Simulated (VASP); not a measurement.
# YIr2 (Fd-3m) in VASP: notebook

Aim: see how the results for YIr2 move with the level of theory and the settings. Levels: BLYP+D3(BJ), PBEsol, PBEsol+D3(BJ). Tasks: single point, relaxation of cell and atoms.

Everything below comes from runs of VASP 6.6.1. Logs are shortened: lines on timing, memory, paths and dates and some standing lists are left out, and cuts for length are marked.

## Step 1: The cell of the first run

It takes space group Fd-3m (No. 227, cubic). Conventional cell: a = 7.524 Å, b = 7.524 Å, c = 7.524 Å, α = 90.00°, β = 90.00°, γ = 90.00°. Within 4.1 Å of Y (site symmetry -43m) lie 12 Ir at 3.12 Å and 4 Y at 3.26 Å. Within 3.5 Å of Ir (site symmetry -3m) lie 6 Ir at 2.66 Å and 6 Y at 3.12 Å.

## Step 2: Single point, BLYP+D3(BJ)

INCAR reads:

```
PREC = Accurate
ENCUT = 500
EDIFF = 1E-6
ISMEAR = 1
SIGMA = 0.1
LREAL = F
LASPH = T
NELM = 120
ALGO = Normal
ISIF = 2
LWAVE = F
LCHARG = F
GGA = B5
ALDAX = 1.0
AGGAX = 1.0
AGGAC = 1.0
ALDAC = 0.0
IVDW = 12
VDW_S6 = 1.0
VDW_S8 = 2.6996
VDW_A1 = 0.4298
VDW_A2 = 4.2359
NBANDS = 38
GGA_COMPAT = F
```

KPOINTS reads:

```
Automatic mesh
0
Gamma
  6 6 6
```

POSCAR reads:

```
YIr2
1.0
    0.0000000000      3.7620000000      3.7620000000
    3.7620000000      0.0000000000      3.7620000000
    3.7620000000      3.7620000000      0.0000000000
Y Ir
2 4
Direct
    0.5000000000      0.5000000000      0.5000000000
    0.7500000000      0.7500000000      0.7500000000
    0.1250000000      0.1250000000      0.1250000000
    0.6250000000      0.1250000000      0.1250000000
    0.1250000000      0.6250000000      0.1250000000
    0.1250000000      0.1250000000      0.6250000000
```

Potentials or basis: VASP PAW PBE potentials, release 64 (Y_sv, Ir).

Started as:

```
$ cat potpaw_PBE.64/Y_sv/POTCAR potpaw_PBE.64/Ir/POTCAR > POTCAR
$ mpirun -np 1 vasp_std > vasp.out
```

OUTCAR:

```text
PREC = Accurate
   ENCUT = 500
   EDIFF = 1E-6
   ISMEAR = 1
   LREAL = F
   LASPH = T
   NELM = 120
   ISIF = 2
   GGA = B5
   IVDW = 12
 IVDW          = 12

 ion  position               nearest neighbor table
   1  0.500  0.500  0.500-   3 3.12   5 3.12   6 3.12   3 3.12   4 3.12   6 3.12   3 3.12   4 3.12
                             5 3.12   4 3.12   5 3.12   6 3.12   2 3.26   2 3.26   2 3.26   2 3.26
   2  0.750  0.750  0.750-   4 3.12   5 3.12   6 3.12   3 3.12   4 3.12   5 3.12   3 3.12   4 3.12
                             6 3.12   3 3.12   5 3.12   6 3.12   1 3.26   1 3.26   1 3.26   1 3.26
   3  0.125  0.125  0.125-   4 2.66   5 2.66   6 2.66   6 2.66   5 2.66   4 2.66   1 3.12   2 3.12
                             1 3.12   2 3.12   1 3.12   2 3.12
   4  0.625  0.125  0.125-   3 2.66   6 2.66   5 2.66   3 2.66   5 2.66   6 2.66   2 3.12   1 3.12
                             1 3.12   2 3.12   2 3.12   1 3.12
   5  0.125  0.625  0.125-   3 2.66   6 2.66   3 2.66   4 2.66   6 2.66   4 2.66   2 3.12   1 3.12
                             2 3.12   2 3.12   1 3.12   1 3.12
   6  0.125  0.125  0.625-   3 2.66   3 2.66   4 2.66   5 2.66   5 2.66   4 2.66   1 3.12   2 3.12
                             1 3.12   2 3.12   1 3.12   2 3.12

  LATTYP: Found a face centered cubic cell.
 ALAT       =     7.5240000000

  Lattice vectors:

 A1 = (   0.0000000000,   3.7620000000,   3.7620000000)
 A2 = (   3.7620000000,   0.0000000000,   3.7620000000)
 A3 = (   3.7620000000,   3.7620000000,   0.0000000000)

Analysis of symmetry for initial positions (statically):
=====================================================================
 Subroutine PRICEL returns:
 Original cell was already a primitive cell.

 Routine SETGRP: Setting up the symmetry group for a
 face centered cubic supercell.

 Subroutine GETGRP returns: Found 48 space group operations
 (whereof 24 operations were pure point group operations)
 out of a pool of 48 trial point group operations.

The static configuration has the point symmetry T_d .
 The point group associated with its full space group is O_h .

Analysis of symmetry for dynamics (positions and initial velocities):
=====================================================================
 Subroutine PRICEL returns:
 Original cell was already a primitive cell.

 Routine SETGRP: Setting up the symmetry group for a
 face centered cubic supercell.

 Subroutine GETGRP returns: Found 48 space group operations
 (whereof 24 operations were pure point group operations)
 out of a pool of 48 trial point group operations.

The dynamic configuration has the point symmetry T_d .
[... 96 lines left out ...]
   LASPH  =      T    aspherical Exc in radial PAW
   ENCUT  =  500.0 eV  36.75 Ry    6.06 a.u.   9.70  9.70  9.70*2*pi/ulx,y,z
   NELM   =    120;   NELMIN=  2; NELMDL= -5     # of ELM steps
   EDIFF  = 0.1E-05   stopping-criterion for ELM
   LREAL  =      F    real-space projection
[... 7 lines left out ...]
   TEBEG  =    0.0;   TEEND  =   0.0 temperature during run
   PSTRESS=    0.0 pullay stress
   NELECT =      58.0000    total number of electrons
   NUPDOWN=      -1.0000    fix difference up-down
   EMIN   =  10.00;   EMAX   =-10.00  energy-range for DOS
   EFERMI =   0.00;   METHOD = LEGACY
   ISMEAR =     1;   SIGMA  =   0.10  broadening in eV -4-tet -1-fermi 0-gaus
   EFERMI_NEDOS =   21; number of points for ismear=-14 and -15
   IALGO  =     38    algorithm
   IMIX   =      4    mixing-type and parameters
     AMIX     =   0.40;   BMIX     =  1.00
     AMIX_MAG =   1.60;   BMIX_MAG =  1.00
  volume/ion in A,a.u.               =      17.75       119.77
  Fermi-wavevector in a.u.,A,eV,Ry     =   1.336971  2.526509 24.320304  1.787492
  Thomas-Fermi vector in A             =   2.465556
   LORBIT       =      0    0 simple, 1 ext, 2 COOP (PROOUT), +10 PAW based schemes
   GGA     = B5    functional components
   LHFCALC =     F    Hartree Fock is set to
   AEXX    =    0.0000 exact exchange contribution
   IVDW    =    12    specifies the selected vdW correction
   LEPSILON=     F    determine dielectric tensor
   LRPA    =     F    only Hartree local field effects (RPA)
 non-spin polarized calculation
 Methfessel and Paxton  Order N= 1 SIGMA  =   0.10
  energy-cutoff  :      500.00
  volume of cell :      106.48
 maximum number of plane-waves:      2733
   NGX = 19   NGY = 19   NGZ = 19

 number of electron      58.0000002 magnetization

 Free energy of the ion-electron system (eV)
  ---------------------------------------------------
  ext. energy  EPLUGINS =         0.00000000
  ---------------------------------------------------
  free energy    TOTEN  =       -45.90744654 eV

  energy without entropy =      -45.90585659  energy(sigma->0) =      -45.90691656

 E-fermi :   7.8496     XC(G=0): -11.7453

 val. band max:        7.8054713499   @ k =   0.3333   0.1667   0.0000
 cond. band min:       7.8498513562   @ k =   0.3333   0.3333   0.0000
 fundamental gap:      0.0443800064
 Fermi energy:         7.8496443330

 k-point     1 :       0.0000    0.0000    0.0000
  band No.  band energies     occupation
      1     -34.6079      2.00000
      2     -34.4688      2.00000
      3     -14.8693      2.00000
      4     -14.8693      2.00000
      5     -14.8693      2.00000
      6     -14.4955      2.00000
[... 645 lines left out ...]
     37      11.7418      0.00000
     38      11.7418      0.00000

------------------------ aborting loop because EDIFF is reached ----------------------------------------

 Edisp (eV)   -8.54443

 E8    (eV) :    -6.6018

  FORCE on cell =-STRESS in cart. coord.  units (eV):
  Direction    XX          YY          ZZ          XY          YZ          ZX
  --------------------------------------------------------------------------------------
  -------------------------------------------------------------------------------------
  Total       0.84486     0.84486     0.84486     0.00000     0.00000     0.00000
  in kB      12.71186    12.71186    12.71186     0.00000     0.00000     0.00000
  external pressure =       12.71 kB  Pullay stress =        0.00 kB

 VOLUME and BASIS-vectors are now :
 -----------------------------------------------------------------------------
  energy-cutoff  :      500.00
  volume of cell :      106.48
      direct lattice vectors                 reciprocal lattice vectors
     0.000000000  3.762000000  3.762000000    -0.132908028  0.132908028  0.132908028
     3.762000000  0.000000000  3.762000000     0.132908028 -0.132908028  0.132908028
     3.762000000  3.762000000  0.000000000     0.132908028  0.132908028 -0.132908028

 POSITION                                       TOTAL-FORCE (eV/Angst)
 -----------------------------------------------------------------------------------
      3.76200      3.76200      3.76200        -0.000000     -0.000000     -0.000000
      5.64300      5.64300      5.64300         0.000000      0.000000      0.000000
      0.94050      0.94050      0.94050        -0.000000      0.000000      0.000000
      0.94050      2.82150      2.82150        -0.000000      0.000000      0.000000
      2.82150      0.94050      2.82150        -0.000000      0.000000      0.000000
      2.82150      2.82150      0.94050        -0.000000      0.000000      0.000000
 -----------------------------------------------------------------------------------
    total drift:                               -0.000000     -0.000000      0.000000

  FREE ENERGIE OF THE ION-ELECTRON SYSTEM (eV)
  ---------------------------------------------------
  free  energy   TOTEN  =       -54.4518773667 eV

  energy  without entropy=      -54.4502874128  energy(sigma->0) =      -54.45134738
```

stdout:

```text
POSCAR found type information on POSCAR Y Ir
 POSCAR found :  2 types and       6 ions
 scaLAPACK will be used
 -----------------------------------------------------------------------------
|                                                                             |
|                                                                             |
|     You enforced a specific xc type in the INCAR file but a different       |
|     I HOPE YOU KNOW WHAT YOU ARE DOING!                                     |
|                                                                             |
 -----------------------------------------------------------------------------

 LDA part: xc-table for (Slater(with rela. corr.)+VWN5), standard interpolation
 POSCAR, INCAR and KPOINTS ok, starting setup
 FFT: planning ... GRIDC
 FFT: planning ... GRID_SOFT
 FFT: planning ... GRID
 WAVECAR not read
 entering main loop
```

It took 2.9 min on 1 thread of AMD EPYC 7R32 (Zen 2), shared host; peak memory 0.25 GiB.

What came out:

```
Free energy                : -54.4519 eV
Pressure                   : 1.3 GPa
Band gap on the k mesh     : zero (bands 29 and 30 overlap by 0.65 eV)
Dispersion energy per atom : -1.424 eV
```

Caveat: the dispersion term is far too large for a dense solid, which distorts pressure and volume; the PAW data sets were made with another functional, which shifts forces and pressure a little; spin-orbit coupling is left out, which moves the levels of the heavy elements.

[end of part 1 of 2]

The gap in the log of VASP goes by the Fermi energy; the results here count the filled bands.